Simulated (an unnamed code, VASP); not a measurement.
# Cross-check of InP between VASP and the unnamed code, part 2 of 2

Wanted: the spread between two codes on one cell, functional and k mesh. The cell is taken from a series of runs on this material, whose earlier steps may have relaxed, scaled, displaced or heated it; both programs get it as it stands.

VASP 6.6.1 and the unnamed code.

So far. Step 5 (VASP: single point, r2SCAN, pair 2): The run ends at a pressure of 1.63 GPa.

## Step 6: unnamed code: single point, r2SCAN, pair 2

Level of this step: the unnamed code beside VASP: Kohn-Sham DFT, plane waves, r2SCAN (unnamed code).

The same cell, functional, mesh and smearing now go to the unnamed code, which takes its cutoff from its data sets.

The cell is taken from a series of runs on this material, whose earlier steps may have relaxed, scaled, displaced or heated it; both programs get it as it stands.

The input, input.yaml:

```yaml
crystal:
  lattice:
    - [-2.0721764208, -2.9304999979, 2.0721764208]
    - [2.0721764208, -2.9304999979, 2.0721764208]
    - [0.0, 0.0, 4.1443528415]
  atoms:
    - { symbol: In, position: [0.0, 0.0, 0.0] }
    - { symbol: P, position: [0.75, 0.75, 0.75] }
kpoints:
  mp_grid: { grid: [6, 6, 6] }
  band_path:
    path:
      - [[0.0, 0.0, 0.0], [-0.5, -0.5, 0.0], [-0.375, -0.375, 0.25]]
      - [[-0.375, 0.0, 0.375], [0.0, 0.0, 0.0], [0.0, 0.0, 0.5], [-0.5, -0.25, 0.25], [-0.5, -0.5, 0.0]]
    npoints: 10
hamiltonian:
  xc: r2scan
scf:
  occupations: { method: fermi_dirac, width: 0.02 }
  n_extra_bands: 30
output:
  eigenvalues: true
  fatbands: true
  write_density: true
  write_potential: true
  elf: true
  volumetric_format: npy
```

On the command line:

```sh
dft run input.yaml --threads 14 --pin off --max-ram 73728MiB --backend cpu --events-out ev --progress --plain --runs-dir out
```

Numbers of over 12 decimals in the logs are rounded to 6 here.

The program printed:

```text
[...]
Crystal: 2 atoms, lattice volume = 50.333 Å³
Basis set: ecut = 500 eV, 1243 PW (Γ), exchange–correlation on 128×128×128 points (64 copies of the dense FFT grid, shifted against one another)
Bands: 39, of which v1, the nominal top of the filled ones, is band 9 counted from 1 (8 counted from 0)
Symmetry: 24 space group operations
[...]
k-points: 16 of 216 (time reversal used)
[...]
--- Band table (eV; the first three rows and the last of 16) ---
  k-point 0: bands = [... 5 lower, -5.1763, 6.8229, 6.8229, 6.8229, 7.9863, 11.2466, 11.2466, 11.2466, ... 26 higher]
  k-point 1: bands = [... 5 lower, -4.8466, 4.6541, 6.5089, 6.5089, 9.0124, 11.6910, 11.7025, 11.7025, ... 26 higher]
  k-point 2: bands = [... 5 lower, -4.0002, 2.1582, 6.0181, 6.0181, 8.8444, 12.0388, 12.0388, 13.5619, ... 26 higher]
  k-point 15: bands = [... 5 lower, -2.6347, 1.0625, 3.9131, 3.9498, 10.3820, 10.7831, 14.1026, 14.3585, ... 26 higher]
[key lines of the parts left out:]
SCF converged after 6 iterations
Free energy (F): -6371.722922 eV
Fermi energy:    7.415583 eV
```

Elapsed: 2.5 s, on 14 threads of Arm Neoverse V2, shared host; peak memory 0.61 GiB.

## Step 7: Differences

The two programs side by side:

```tsv
quantity	unnamed code	VASP	difference
gap on the k mesh (eV)	1.163	1.168	-0.005
```

A gap on the mesh is an upper bound, since the band edges may lie between its points.

## Step 8: VASP: single point, r2SCAN, pair 3

A single point takes one fixed geometry, so differences don't come from the geometry; what else differs is listed under the comparison. The cell compared in this pair holds 49.72 Å³, against 50.33 Å³ for the pair before.

The input, INCAR:

```
SYSTEM = InP
PREC = Accurate
ENCUT = 440
EDIFF = 1E-06
NELM = 120
ISMEAR = 0
SIGMA = 0.01
LREAL = .FALSE.
ALGO = Normal
METAGGA = R2SCAN
LASPH = .TRUE.
NBANDS = 15
LORBIT = 11
LWAVE = .FALSE.
LCHARG = .FALSE.
ISIF = 2
GGA_COMPAT = .FALSE.
EFERMI = MIDGAP
LMIXTAU = .TRUE.
KPAR = 2
```

The input, POSCAR:

```
InP
1.0
   -2.0514546558     -2.9011950000      2.0885396738
    2.0514546558     -2.9011950000      2.0885396738
    0.0000000000      0.0000000000      4.1770793475
In P
1 1
Direct
    0.9983509981      0.9983509981      0.0016490019
    0.7516490019      0.7516490019      0.7483509981
```

The input, KPOINTS:

```
Automatic mesh
0
Gamma
6 6 6
0 0 0
```

The projector-augmented-wave data sets are In_d and P (PBE family, release 64).

On the command line:

```sh
mpirun -np 2 vasp_std
```

The program printed:

```text
[... set-up lines as in an earlier step ...]
 entering main loop
       N       E                     dE             d eps       ncg     rms          rms(c)
DAV:   1     0.836296753695E+02    0.83630E+02   -0.78732E+03  1387   0.121E+03
DAV:   2    -0.286346447253E+02   -0.11226E+03   -0.10745E+03  1492   0.297E+02
DAV:   3    -0.356775148823E+02   -0.70429E+01   -0.70076E+01  1800   0.776E+01
DAV:   4    -0.358650104797E+02   -0.18750E+00   -0.18744E+00  1769   0.138E+01
[...]
DAV:  15    -0.322711659621E+02   -0.14243E-02   -0.41711E-04  1380   0.229E-01    0.221E-02
DAV:  16    -0.322712020693E+02   -0.36107E-04   -0.21687E-05  1814   0.446E-02    0.142E-02
DAV:  17    -0.322712024234E+02   -0.35408E-06   -0.52291E-07  1322   0.582E-03
   1 F= -.32271202E+02 E0= -.32271202E+02  d E =0.000000E+00
```

Hardware: 2 MPI ranks of Intel Xeon Platinum 8259CL at 2.50GHz (Skylake/Cascade Lake), shared host.

Parts of OUTCAR (step 8):

```text
  Total        1.0204623      0.8778316      0.5029721      0.0000000     -0.0000000      0.0000000
  in kB       32.8825869     28.2865677     16.2073832      0.0000000     -0.0000000      0.0000000
  external PRESSURE =      25.7921793 kB  Pullay stress =       0.0000000 kB

 POSITION                                       TOTAL-FORCE (eV/Angst)
 -----------------------------------------------------------------------------------
      0.00000     -5.79282      4.17708         0.000000     -0.002109      0.000000
      0.00000     -4.36136      6.26562         0.000000      0.002109     -0.000000
 -----------------------------------------------------------------------------------
    total drift:                               -0.000000     -0.000598      0.000054

  FREE ENERGIE OF THE ION-ELECTRON SYSTEM (eV)
  ---------------------------------------------------
  free  energy   TOTEN  =       -32.2712024234 eV

  energy  without entropy=      -32.2712024234  energy(sigma->0) =      -32.27120242

[... 3 further parts left out ...]
[key lines of the parts left out:]
E-fermi :   5.7945
```

The run ends at a pressure of 2.58 GPa, with forces up to 0.0021 eV/Å.

## Step 9: unnamed code: single point, r2SCAN, pair 3

The same cell, functional and mesh now go to the unnamed code, which takes its cutoff from its data sets.

The cell is taken from a series of runs on this material, whose earlier steps may have relaxed, scaled, displaced or heated it; both programs get it as it stands.

The input, input.yaml:

```yaml
crystal:
  lattice:
    - [-2.0514546558, -2.901195, 2.0885396738]
    - [2.0514546558, -2.901195, 2.0885396738]
    - [0.0, 0.0, 4.1770793475]
  atoms:
    - { symbol: In, position: [-0.0016490019, -0.0016490019, 0.0016490019] }
    - { symbol: P, position: [0.7516490019, 0.7516490019, 0.7483509981] }
kpoints:
  mp_grid: { grid: [6, 6, 6] }
hamiltonian:
  xc: r2scan
scf:
  occupations: { method: fixed }
  n_extra_bands: 30
output:
  wannier:
    kmesh: [12, 12, 12]
    projections:
      - { species: In, l: s, shell: 5 }
      - { species: In, l: p, shell: 5 }
      - { species: P, l: p, shell: 3 }
    minimise: false
    seedname: w
    disentanglement: { window: [0.85, 18.41], frozen_window: [0.85, 11.21] }
```

On the command line:

```sh
dft run input.yaml --threads 14 --pin off --max-ram 73728MiB --backend cpu --events-out ev --progress --plain --runs-dir out
```

The program printed:

```text
[...]
Crystal: 2 atoms, lattice volume = 49.721 Å³
Basis set: ecut = 500 eV, 1251 PW (Γ), exchange–correlation on 128×128×128 points (64 copies of the dense FFT grid, shifted against one another)
Bands: 39, of which v1, the nominal top of the filled ones, is band 9 counted from 1 (8 counted from 0)
Symmetry: 4 space group operations
[...]
k-points: 46 of 216 (time reversal used)
[...]
--- Band table (eV; the first three rows and the last of 46) ---
  k-point 0: bands = [... 5 lower, -5.1055, 6.9035, 7.0071, 7.0296, 8.2073, 11.3129, 11.4027, 11.5094, ... 26 higher]
  k-point 1: bands = [... 5 lower, -4.7742, 4.7506, 6.6668, 6.7089, 9.2604, 11.7592, 11.9105, 11.9453, ... 26 higher]
  k-point 2: bands = [... 5 lower, -3.9238, 2.2315, 6.1870, 6.2051, 9.1120, 12.2348, 12.2367, 13.7374, ... 26 higher]
  k-point 45: bands = [... 5 lower, -2.5453, 1.0845, 4.3941, 4.5911, 8.8860, 9.5002, 17.0096, 17.3197, ... 26 higher]
[key lines of the parts left out:]
SCF converged after 6 iterations
Free energy (F): -6371.711999 eV
Fermi energy:    7.029637 eV
```

The job ended after 11 s (14 threads of Arm Neoverse V2, shared host; peak memory 2 GiB).

## Step 10: Comparison

Both answers:

```tsv
quantity	unnamed code	VASP	difference
gap on the k mesh (eV)	1.178	1.182	-0.004
```

A gap on the mesh is an upper bound, since the band edges may lie between its points.

## Step 11: Results

* difference in gap on the k mesh (single point, r2SCAN, pair 1): -0.0046 eV
* difference in gap on the k mesh (single point, r2SCAN, pair 2): -0.0046 eV
* difference in gap on the k mesh (single point, r2SCAN, pair 3): -0.0043 eV

In words: The difference in gap on the k mesh is -0.0046 eV (single point, r2SCAN, pair 2), within the 0.08 eV picked in this series as the mark of a large difference. Pairs 1 and 2 hold one cell, so they aren't independent. 5 further pairs of this series are not shown here. Such differences can come from data sets, numerical settings and the points named under the comparisons, not from the functional's error against experiment.

[Lines on the potential files, build, host, timing and source positions are cut from VASP's logs without a mark.]

[Logs are printed without paths, hosts, clocks, repeated set-up lines and the standing remarks that a program may print on its own settings, such as how far it seeks lower states.]

[Hosts, paths, dates, database ids (printed as entryN), source tags and the programs' standing remarks are cut or masked in the printed files.]

[VASP runs that did not converge can be left out without a line of their own.]
